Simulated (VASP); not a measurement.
# CdPt (P4/mmm) in VASP: single point with r2SCAN

Aim: the single point of CdPt with r2SCAN.

All numbers are computed with VASP 6.6.1; they aren't measurements. Logs are shortened: lines on timing, memory, paths and dates and some standing lists are left out, and cuts for length are marked.

## (1) The cell of the first run

Symmetry: P4/mmm, No. 123, tetragonal system. The conventional cell has a = 2.985 Å, b = 2.985 Å, c = 3.846 Å, α = 90.00°, β = 90.00°, γ = 90.00°. Cd (site symmetry 4/mmm) has 8 Pt at 2.86 Å and 6 Cd at 2.99 to 3.85 Å within 3.9 Å. Within 3.9 Å of Pt (site symmetry 4/mmm) lie 8 Cd at 2.86 Å and 6 Pt at 2.99 to 3.85 Å.

## (2) Single point, r2SCAN

Contents of POSCAR:

```
CdPt
1.0
    2.9854558338      0.0000000000      0.0000000000
    0.0000000000      2.9854558338      0.0000000000
    0.0000000000      0.0000000000      3.8460527700
Cd Pt
1 1
Direct
    0.0000000000      0.0000000000      0.0000000000
    0.5000000000      0.5000000000      0.5000000000
```

Contents of INCAR.step1:

```
PREC = Accurate
ENCUT = 550
ISMEAR = 0
SIGMA = 0.1
LREAL = False
LASPH = True
NELM = 120
NBANDS = 18
GGA = PE
ALGO = Normal
EDIFF = 1E-5
LWAVE = True
LCHARG = False
GGA_COMPAT = False
```

Contents of INCAR.step2:

```
PREC = Accurate
ENCUT = 550
EDIFF = 1E-6
ISMEAR = 0
SIGMA = 0.1
LREAL = False
LASPH = True
NELM = 120
ALGO = Normal
ISIF = 2
LWAVE = False
LCHARG = False
METAGGA = R2SCAN
LMIXTAU = True
NBANDS = 18
ISTART = 1
GGA_COMPAT = False
```

Contents of KPOINTS:

```
regular mesh
0
Gamma
  6 6 6
```

Potentials or basis: VASP PAW PBE potentials, release 64 (Cd, Pt).

Launch:

```sh
$ cat potpaw_PBE.64/Cd/POTCAR potpaw_PBE.64/Pt/POTCAR > POTCAR
$ cp INCAR.step1 INCAR
$ mpirun -np 1 vasp_std > vasp.out
$ cp INCAR.step2 INCAR
$ mpirun -np 1 vasp_std > vasp.out
```

OUTCAR:

```text
PREC = Accurate
   ENCUT = 550
   EDIFF = 1E-6
   ISMEAR = 0
   LREAL = False
   LASPH = True
   NELM = 120
   ISIF = 2
   METAGGA = R2SCAN
   ISTART = 1

 ion  position               nearest neighbor table
   1  0.000  0.000  0.000-   2 2.86   2 2.86   2 2.86   2 2.86   2 2.86   2 2.86   2 2.86   2 2.86

   2  0.500  0.500  0.500-   1 2.86   1 2.86   1 2.86   1 2.86   1 2.86   1 2.86   1 2.86   1 2.86

  LATTYP: Found a simple tetragonal cell.
 ALAT       =     2.9854558338
 C/A-ratio  =     1.2882631612

  Lattice vectors:

 A1 = (   2.9854558338,   0.0000000000,   0.0000000000)
 A2 = (   0.0000000000,   2.9854558338,   0.0000000000)
 A3 = (   0.0000000000,   0.0000000000,   3.8460527700)

Analysis of symmetry for initial positions (statically):
=====================================================================
 Subroutine PRICEL returns:
 Original cell was already a primitive cell.

 Routine SETGRP: Setting up the symmetry group for a
 simple tetragonal supercell.

 Subroutine GETGRP returns: Found 16 space group operations
 (whereof 16 operations were pure point group operations)
 out of a pool of 16 trial point group operations.

The static configuration has the point symmetry D_4h.

Analysis of symmetry for dynamics (positions and initial velocities):
=====================================================================
 Subroutine PRICEL returns:
 Original cell was already a primitive cell.

 Routine SETGRP: Setting up the symmetry group for a
 simple tetragonal supercell.

 Subroutine GETGRP returns: Found 16 space group operations
 (whereof 16 operations were pure point group operations)
 out of a pool of 16 trial point group operations.

The dynamic configuration has the point symmetry D_4h.

 Subroutine INISYM returns: Found 16 space group operations
 (whereof 16 operations are pure point group operations),
 and found     1 'primitive' translations

----------------------------------------------------------------------------------------

                                     Primitive cell

  volume of cell :      34.2797

  direct lattice vectors                    reciprocal lattice vectors
     2.985455834  0.000000000  0.000000000     0.334957225  0.000000000  0.000000000
     0.000000000  2.985455834  0.000000000     0.000000000  0.334957225  0.000000000
     0.000000000  0.000000000  3.846052770     0.000000000  0.000000000  0.260006833

  length of vectors
     2.985455834  2.985455834  3.846052770     0.334957225  0.334957225  0.260006833

  position of ions in fractional coordinates (direct lattice)
     0.000000000  0.000000000  0.000000000
     0.500000000  0.500000000  0.500000000

  ion indices of the primitive-cell ions
   primitive index   ion index
                 1           1
                 2           2

----------------------------------------------------------------------------------------

 KPOINTS: regular mesh

Automatic generation of k-mesh.
 Grid dimensions read from file:
 generate k-points for:    6    6    6

 Generating k-lattice:

  Cartesian coordinates                     Fractional coordinates (reciprocal lattice)
     0.055826204  0.000000000  0.000000000     0.166666667  0.000000000  0.000000000
     0.000000000  0.055826204  0.000000000     0.000000000  0.166666667  0.000000000
     0.000000000  0.000000000  0.043334472     0.000000000  0.000000000  0.166666667

  Length of vectors
     0.055826204  0.055826204  0.043334472

  Shift w.r.t. Gamma in fractional coordinates (k-lattice)
     0.000000000  0.000000000  0.000000000

 Subroutine IBZKPT returns following result:
 ===========================================

 Found     40 irreducible k-points:

 Following reciprocal coordinates:
            Coordinates               Weight
  0.000000  0.000000  0.000000      1.000000
  0.166667  0.000000  0.000000      4.000000
  0.333333  0.000000  0.000000      4.000000
  0.500000  0.000000  0.000000      2.000000
  0.166667  0.166667  0.000000      4.000000
  0.333333  0.166667  0.000000      8.000000
[... 16 lines left out ...]
  0.333333  0.000000  0.333333      8.000000
  0.500000  0.000000  0.333333      4.000000
 [... further k-points ...]
   k-points           NKPTS =     40   k-points in BZ     NKDIM =     40   number of bands    NBANDS=     18
   number of dos      NEDOS =    301   number of ions     NIONS =      2
   total plane-waves  NPLWV =  17280
   dimension x,y,z NGX =    24 NGY =   24 NGZ =   30
   dimension x,y,z NGXF=    48 NGYF=   48 NGZF=   60
   ions per type =               1   1
   NGX,Y,Z   is equivalent  to a cutoff of  13.36, 13.36, 12.97 a.u.
   NGXF,Y,Z  is equivalent  to a cutoff of  26.73, 26.73, 25.94 a.u.
 SYSTEM =  unknown system
   PREC   = accura    normal or accurate (medium, high low for compatibility)
   ISTART =      1    job   : 0-new  1-cont  2-samecut
   ICHARG =      0    charge: 1-file 2-atom 10-const
   ISPIN  =      1    spin polarized calculation?
   LNONCOLLINEAR =      F non collinear calculations
   LSORBIT =      F    spin-orbit coupling
   LASPH  =      T    aspherical Exc in radial PAW
   ENCUT  =  550.0 eV  40.42 Ry    6.36 a.u.   5.71  5.71  7.35*2*pi/ulx,y,z
   NELM   =    120;   NELMIN=  2; NELMDL=  0     # of ELM steps
   EDIFF  = 0.1E-05   stopping-criterion for ELM
   LREAL  =      F    real-space projection
[... 7 lines left out ...]
   TEBEG  =    0.0;   TEEND  =   0.0 temperature during run
   PSTRESS=    0.0 pullay stress
   NELECT =      22.0000    total number of electrons
   NUPDOWN=      -1.0000    fix difference up-down
   EMIN   =  10.00;   EMAX   =-10.00  energy-range for DOS
   EFERMI =   0.00;   METHOD = LEGACY
   ISMEAR =     0;   SIGMA  =   0.10  broadening in eV -4-tet -1-fermi 0-gaus
   EFERMI_NEDOS =   21; number of points for ismear=-14 and -15
   IALGO  =     38    algorithm
   IMIX   =      4    mixing-type and parameters
     AMIX     =   0.40;   BMIX     =  1.00
     AMIX_MAG =   1.60;   BMIX_MAG =  1.00
  volume/ion in A,a.u.               =      17.14       115.67
  Fermi-wavevector in a.u.,A,eV,Ry     =   1.412115  2.668511 27.130971  1.994070
  Thomas-Fermi vector in A             =   2.533897
   LORBIT       =      0    0 simple, 1 ext, 2 COOP (PROOUT), +10 PAW based schemes
   METAGGA = R2SCAN    functional components
   LHFCALC =     F    Hartree Fock is set to
   AEXX    =    0.0000 exact exchange contribution
   IVDW    =     0    specifies the selected vdW correction
   LEPSILON=     F    determine dielectric tensor
   LRPA    =     F    only Hartree local field effects (RPA)
 non-spin polarized calculation
 Gauss-broadening in eV      SIGMA  =   0.10
  energy-cutoff  :      550.00
  volume of cell :       34.28
 maximum number of plane-waves:      1020
 NGX is ok and might be reduce to    24
   NGX = 11   NGY = 11   NGZ = 15

 number of electron      22.0000004 magnetization

 Free energy of the ion-electron system (eV)
  ---------------------------------------------------
  ext. energy  EPLUGINS =         0.00000000
  ---------------------------------------------------
  free energy    TOTEN  =       -72.35617775 eV

  energy without entropy =      -72.35011313  energy(sigma->0) =      -72.35314544

 E-fermi :   6.5601     XC(G=0): -13.4172

 val. band max:        6.5526505961   @ k =   0.1667   0.1667   0.3333
 cond. band min:       6.5964092847   @ k =   0.3333   0.3333   0.5000
 fundamental gap:      0.0437586886
 Fermi energy:         6.5600779422

 k-point     1 :       0.0000    0.0000    0.0000
  band No.  band energies     occupation
      1      -3.4601      2.00000
      2      -3.3503      2.00000
      3      -3.1555      2.00000
      4      -2.3230      2.00000
      5      -2.3230      2.00000
      6      -2.0274      2.00000
[... 10 lines left out ...]
     17      22.4387      0.00000
     18      22.6814      0.00000

 k-point     2 :       0.1667    0.0000    0.0000
  band No.  band energies     occupation
      1      -3.3273      2.00000
      2      -3.0048      2.00000
      3      -2.7012      2.00000
      4      -2.4495      2.00000
      5      -2.2751      2.00000
      6      -2.1317      2.00000
[... 10 lines left out ...]
     17      22.6111      0.00000
     18      24.2102      0.00000

 k-point     3 :       0.3333    0.0000    0.0000
  band No.  band energies     occupation
      1      -3.1312      2.00000
      2      -2.6919      2.00000
      3      -2.5558      2.00000
      4      -2.3337      2.00000
      5      -2.1768      2.00000
      6      -1.0394      2.00000
[... 10 lines left out ...]
     17      20.4812      0.00000
     18      22.9009      0.00000

 k-point     4 :       0.5000    0.0000    0.0000
  band No.  band energies     occupation
      1      -3.0404      2.00000
      2      -2.8083      2.00000
      3      -2.4315      2.00000
      4      -2.3253      2.00000
      5      -2.1262      2.00000
      6       0.4461      2.00000
[... 375 lines left out ...]
      4      -2.2723      2.00000
      5      -2.1309      2.00000
      6      -1.0698      2.00000
[... 10 lines left out ...]
     17      21.6457      0.00000
     18      23.8228      0.00000

 k-point    23 :       0.3333    0.0000    0.3333
  band No.  band energies     occupation
      1      -3.1536      2.00000
      2      -3.1018      2.00000
      3      -2.4168      2.00000
      4      -2.3160      2.00000
      5      -2.2600      2.00000
      6       0.3740      2.00000
[... 10 lines left out ...]
     17      22.1242      0.00000
     18      22.4421      0.00000

 k-point    24 :       0.5000    0.0000    0.3333
  band No.  band energies     occupation
      1      -3.2851      2.00000
      2      -3.1066      2.00000
      3      -2.5320      2.00000
      4      -2.2764      2.00000
      5      -2.1401      2.00000
      6       1.4134      2.00000
[... 10 lines left out ...]
     17      22.0985      0.00000
     18      23.3568      0.00000

 [... further k-points ...]

------------------------ aborting loop because EDIFF is reached ----------------------------------------

  FORCE on cell =-STRESS in cart. coord.  units (eV):
  Direction    XX          YY          ZZ          XY          YZ          ZX
  --------------------------------------------------------------------------------------
  -------------------------------------------------------------------------------------
  Total       -0.0342071     -0.0342071      0.3124751      0.0000000     -0.0000000      0.0000000
  in kB       -1.5987845     -1.5987845     14.6045915      0.0000000     -0.0000000      0.0000000
  external PRESSURE =       3.8023408 kB  Pullay stress =       0.0000000 kB

 VOLUME and BASIS-vectors are now :
 -----------------------------------------------------------------------------
  energy-cutoff  :      550.00
  volume of cell :       34.28
      direct lattice vectors                 reciprocal lattice vectors
     2.985455834  0.000000000  0.000000000     0.334957225  0.000000000  0.000000000
     0.000000000  2.985455834  0.000000000     0.000000000  0.334957225  0.000000000
     0.000000000  0.000000000  3.846052770     0.000000000  0.000000000  0.260006833

 POSITION                                       TOTAL-FORCE (eV/Angst)
 -----------------------------------------------------------------------------------
      0.00000      0.00000      0.00000         0.000000      0.000000      0.000000
      1.49273      1.49273      1.92303         0.000000      0.000000      0.000000
 -----------------------------------------------------------------------------------
    total drift:                                0.000000      0.000000     -0.000000

  FREE ENERGIE OF THE ION-ELECTRON SYSTEM (eV)
  ---------------------------------------------------
  free  energy   TOTEN  =       -72.3561777535 eV

  energy  without entropy=      -72.3501131324  energy(sigma->0) =      -72.35314544
```

Run time: 84 s. Hardware: 1 thread of Intel Xeon (Emerald Rapids), shared host; peak memory 0.17 GiB.

What came out:

```yaml
Free_energy: -72.3562 eV
Pressure: 0.4 GPa
Band_gap_on_the_k_mesh: zero (bands 11 and 12 overlap by 5.92 eV)
```

Caveat: the PAW data sets were made with another functional, which shifts forces and pressure a little; spin-orbit coupling is left out, which moves the levels of the heavy elements.

The gap in the log of VASP goes by the Fermi energy; the results here count the filled bands.